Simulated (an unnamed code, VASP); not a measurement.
# HfO2: VASP beside the unnamed code

Wanted: the spread between two codes on one cell, functional and k mesh. The cell is taken from a series of runs on this material, whose earlier steps may have relaxed, scaled, displaced or heated it; both programs get it as it stands.

Main program and level: unnamed code; plane waves, with VASP 6.6.1 beside it; PBEsol.

**1. Starting point**

It takes space group I4/mmm (No. 139, tetragonal). Conventional cell: a = 3.585 Å, b = 3.585 Å, c = 4.893 Å, α = 90.00°, β = 90.00°, γ = 90.00°. O has 4 Hf at 2.17 Å nearest. Hf has 8 O at 2.17 Å nearest. Farther neighbours and most contacts between anions are not listed.

**2. The unnamed code: zone-centre phonons, PBEsol**

The unnamed code runs on its PAW soft_1 files.

Second derivatives magnify differences that forces hide, and they need a tight electronic threshold.

input.yaml reads:

```yaml
crystal:
  lattice:
    - [0.0, 2.5350749139, 2.4465868189]
    - [2.5350749139, 0.0, 2.4465868189]
    - [2.5350749139, 2.5350749139, 0.0]
  atoms:
    - { symbol: O, position: [0.25, 0.25, 0.25] }
    - { symbol: O, position: [0.75, 0.75, 0.75] }
    - { symbol: Hf, position: [0.0, 0.0, 0.0] }
kpoints:
  mp_grid: { grid: [8, 8, 8] }
hamiltonian:
  xc: pbesol
  pseudopotentials: { kind: paw, paw: { folder: soft_1 }, xc_functional: pbe }
scf:
  occupations: { method: fixed }
output:
  eigenvalues: true
phonons:
  method: dfpt
  dielectric: true
  rigid_motions: translations
```

On the command line:

```
> dft run input.yaml --threads 4 --pin off --max-ram 10240MiB --backend cpu --events-out ev --progress --plain --runs-dir out
```

Numbers of over 12 decimals in the logs are rounded to 6 here.

What it wrote:

```text
Engine: dft, aarch64-unknown-linux-gnu
Pseudopotentials: kind: paw
Pseudopotential: O, paw, valence charge 6, recommended cutoff 420 eV (normal), soft_1/O.paw
Pseudopotential: Hf, paw, valence charge 26, recommended cutoff 420 eV (normal), soft_1/Hf.paw
Functional definition: PBEsol
  exchange = pbesol_x
  correlation = pbesol_c
Crystal: 3 atoms, lattice volume = 31.446 Å³
Basis set: ecut = 420 eV, 601 PW (Γ), exchange–correlation on 48×48×48 points (8 copies of the dense FFT grid, shifted against one another)
Bands: 23, of which v1, the nominal top of the filled ones, is band 19 counted from 1 (18 counted from 0)
Symmetry: 16 space group operations
k-points: 260 of 512 (irreducible under 1 space group operation, time reversal used)
Non-local potential: O, projectors of the file, l = 0: 2, l = 1: 2, l = 2: 1
Non-local potential: Hf, projectors of the file, l = 0: 3, l = 1: 2, l = 2: 2, l = 3: 3
PAW form: soft (Blöchl's): semilocal exchange-correlation on the pseudo side does not see the compensation charge
PAW frozen core: O, regenerated for the run's functional, and the local potential with it (the file was generated under x = pbe(κ = 0.804, μ = 0.219515), c = pbe(β = 0.066725))
PAW frozen core: Hf, regenerated for the run's functional, and the local potential with it (the file was generated under x = pbe(κ = 0.804, μ = 0.219515), c = pbe(β = 0.066725))
PAW one-centre angular grid: O, 110 points (default); XC on 64 Gauss nodes
PAW one-centre angular grid: Hf, 590 points (default); XC on 64 Gauss nodes
Initial density: superposition of atomic densities (chi_scale 0.1, normalization cell, long waves kept (reshape's long-wave potential 0.00 eV rms))
Initial wavefunctions: pseudopotential atomic-orbital guess
Functional: x = pbesol(κ = 0.804, μ = 0.123457), c = pbesol(β = 0.046)
SCF iter   1: F=—  HF=-16726.391260 eV  |F-HF|=—  |Δ(HF+E_count)|=         —  Δρ=9.06e-2  dr2=1.91e0  ethr=3.10e-3  ⟨swp⟩=4.1  Hψ=19763  notcnv=0  defer=495
preconditioner: auto → none  [insulator: Δε(μ)=2.651 eV  Ē_g=19.380 eV  n_scr=14 (ndim 8)  ℏωp=39.7 eV  f_vac=0.000  ε∞_Penn≈5.2]
SCF iter   2: F=—  HF=-16725.880038 eV  |F-HF|=—  |Δ(HF+E_count)|=   5.11e-1  Δρ=3.67e-2  dr2=3.57e-1  ethr=3.10e-3  ⟨swp⟩=2.1  Hψ=14013  notcnv=0  defer=481
SCF iter   3: F=—  HF=-16725.814928 eV  |F-HF|=—  |Δ(HF+E_count)|=   6.51e-2  Δρ=2.62e-2  dr2=1.15e-1  ethr=9.40e-4  ⟨swp⟩=2.0  Hψ=10401  notcnv=0  defer=520
SCF iter   4: F=—  HF=-16725.796799 eV  |F-HF|=—  |Δ(HF+E_count)|=   1.81e-2  Δρ=5.67e-3  dr2=5.00e-3  ethr=3.03e-4  ⟨swp⟩=2.8  Hψ=11835  notcnv=0  defer=520
SCF iter   5: F=—  HF=-16725.799642 eV  |F-HF|=—  |Δ(HF+E_count)|=   2.84e-3  Δρ=2.63e-3  dr2=7.31e-4  ethr=1.31e-5  ⟨swp⟩=2.0  Hψ=12161  notcnv=0  defer=520
SCF iter   6: F=—  HF=-16725.799985 eV  |F-HF|=—  |Δ(HF+E_count)|=   3.43e-4  Δρ=2.22e-4  dr2=5.05e-6  ethr=1.92e-6  ⟨swp⟩=2.0  Hψ=9897  notcnv=0  defer=519
SCF iter   7: F=—  HF=-16725.799984 eV  |F-HF|=—  |Δ(HF+E_count)|=   1.15e-6  Δρ=1.77e-5  dr2=7.40e-8  ethr=1.33e-8  ⟨swp⟩=2.1  Hψ=10830  notcnv=0
SCF iter   8: F=—  HF=-16725.799985 eV  |F-HF|=—  |Δ(HF+E_count)|=   1.22e-6  Δρ=2.06e-6  dr2=5.50e-10  ethr=1.95e-10  ⟨swp⟩=2.1  Hψ=10983  notcnv=0
SCF iter   9: F=-16725.799985 eV  HF=-16725.799985 eV  |F-HF|=1.46e-11  |Δ(HF+E_count)|=  8.15e-10  Δρ=3.27e-7  dr2=1.61e-11  ethr=1.00e-12  ⟨swp⟩=8.9  Hψ=41651  notcnv=0
SCF 1 converged in 9 iterations: F = -16725.799985 eV  dr2 = 1.61e-11
  greatest PAW one-centre occupation: 0.999 electrons in one spin orbital (limit 2), on the Hf atom at site 2 (counted from 0), in its partial waves of l = 3
NSCF: frozen V_eff on 3 k-points
DFPT response loops at Γ: preconditioner auto → none (the input reference at scf.mixing.eps_inf says where Resta's filter doesn't serve); β = 0.50; Broyden in place of MSR1
SCF converged after 9 iterations
Free energy (F): -16725.799985 eV
Harris-Foulkes:  -16725.799985 eV  (|F-HF|=1.46e-11)
Internal energy: -16725.799985 eV  (E = F + TS)
E sigma→0 (E₀):  -16725.799985 eV
Fermi energy:    15.647506 eV
--- Per-component energies (eV) ---
  E_band       = 29.899022
  E_kinetic    = 744.624339
  E_local      = -6874.925171  (includes V_loc(G=0)·N_el)
  E_nonlocal   = 176.843346
  E_hartree    = 3286.764895
  E_xc         = -406.586010
  E_vxc        = -437.010227  (∫ρ·V_xc dr)
  E_paw        = -7893.340145  (= ΣΔE_a)
  E_vpaw       = -153.164459  (= ΣTr[D̂ρ^β])
  E_aug_tail   = 0.001700  (compensation charges beyond the density's cutoff)
  E_ewald      = -5760.504572
  E_core_change = 1.321632  (= ΣΔE_core)
  E_smearing   = -0.000000  (= −TS)
  E_closure    = 0.000000  (closes the sum)
  Σ components = -16725.799985   (vs F -16725.799985, Δ=0.00e0)
--- Band table (eV; the first three rows and the last of 260) ---
  k-point 0: bands = [... 15 lower, 9.7133, 14.5706, 14.5706, 15.0630, 19.0093, 19.3346, 21.3137, 26.1912]
  k-point 1: bands = [... 15 lower, 10.1677, 14.1508, 14.2711, 14.6876, 19.3597, 19.6392, 21.9052, 25.4305]
  k-point 2: bands = [... 15 lower, 11.2301, 13.2784, 13.7601, 14.0297, 19.9220, 20.0432, 22.4838, 24.8615]
  k-point 259: bands = [... 15 lower, 12.1757, 12.5273, 13.4527, 13.5008, 19.9250, 20.0782, 22.6129, 24.2529]
--- Phonons (Γ-DFPT): 4 representative perturbations + reference, on 260 of 512 k-points (Σ response iterations 18) ---
  k mesh reduced under 1 symmetry operation, with k and −k counted as one. Each operation leaves every solved perturbation unchanged. A smaller set is not considered because the run solves the response to a homogeneous field
  ASR residual: 5.902e-5 → 0.000e0 eV/Å²; symmetrization residual: 1.568e-6 eV/Å²
  ASR residual per site (eV/Å²): 5.90e-5 5.90e-5 4.42e-5
  Γ frequencies (cm⁻¹): 0.00 0.00 0.00 253.46 253.46 257.35 575.94 575.94 638.74
  ε∞ (high-frequency dielectric tensor):
        5.467465    -0.000000     0.000000
        0.000000     5.467465    -0.000000
        0.000000     0.000000     5.224829
  ε⁰ (static dielectric tensor: ions relaxed, cell fixed):
       34.209808    -0.000000    -0.000000
       -0.000000    34.209808     0.000000
       -0.000000     0.000000    30.758418
  ε⁰ − ε∞ (ionic part):
       28.742343    -0.000000    -0.000000
       -0.000000    28.742343     0.000000
       -0.000000     0.000000    25.533589
  softest optical mode at Γ: 253.46 cm⁻¹; the repairs (sum rule, projections) moved no ω² at Γ by more than (1.11 cm⁻¹)²
  Born effective charges Z* (e; rows j = field, columns β = displacement):
    site 0:
        -2.82920   -0.00000    0.00000
         0.00000   -2.82920    0.00000
         0.00000   -0.00000   -2.70753
    site 1:
        -2.82920   -0.00000    0.00000
         0.00000   -2.82920    0.00000
         0.00000   -0.00000   -2.70753
    site 2:
         5.65841    0.00000   -0.00000
        -0.00000    5.65841   -0.00000
        -0.00000    0.00000    5.41506
  Z* charge neutrality: 1.236e-5 e pre-enforcement
  k-mesh period / interband length: 28.2 Å / 1.36 Å = 20.65 at k = (0.0000, 0.0000, 0.0000), direct gap 3.946 eV — 14 or more, which is no proof of convergence
  optical modes at Γ without the LO–TO term, one row a degenerate level:
      ω (cm⁻¹)  modes    IR ((D/Å)²/amu)
        253.46      2            54.4469
        257.35      1            24.9323
        575.94      2             0.0000
        638.74      1             0.0000
  optical modes at Γ + LO–TO along q̂ = [1.0000, 0.0000, 0.0000]:
      ω (cm⁻¹)  modes    IR ((D/Å)²/amu)
        253.46      1            27.2234
        257.35      1            24.9323
[...]
optical modes at Γ + LO–TO along q̂ = [0.0000, 1.0000, 0.0000]:
      ω (cm⁻¹)  modes    IR ((D/Å)²/amu)
[...]
257.35      1            24.9323
        575.94      2             0.0000
        634.00      1            27.2234
        638.74      1             0.0000
  optical modes at Γ + LO–TO along q̂ = [0.0000, 0.0000, 1.0000]:
      ω (cm⁻¹)  modes    IR ((D/Å)²/amu)
        253.46      2            54.4469
        575.94      2             0.0000
        624.40      1            24.9323
        638.74      1             0.0000
```

Run time: 36 s. Hardware: 4 threads of Arm Neoverse V2, shared host; peak memory 1 GiB.

The column dr2 measures how far the density is from self-consistency, as an energy; F and HF (Harris–Foulkes) agree once it is small.

(Part 1 of 3 ends here.)

[Lines on the potential files, build, host, timing and source positions are cut from VASP's logs without a mark.]

[Logs are printed without paths, hosts, clocks, repeated set-up lines and the standing remarks that a program may print on its own settings, such as how far it seeks lower states.]

[Hosts, paths, dates, database ids (printed as entryN), source tags and the programs' standing remarks are cut or masked in the printed files.]

[VASP runs that did not converge can be left out without a line of their own.]
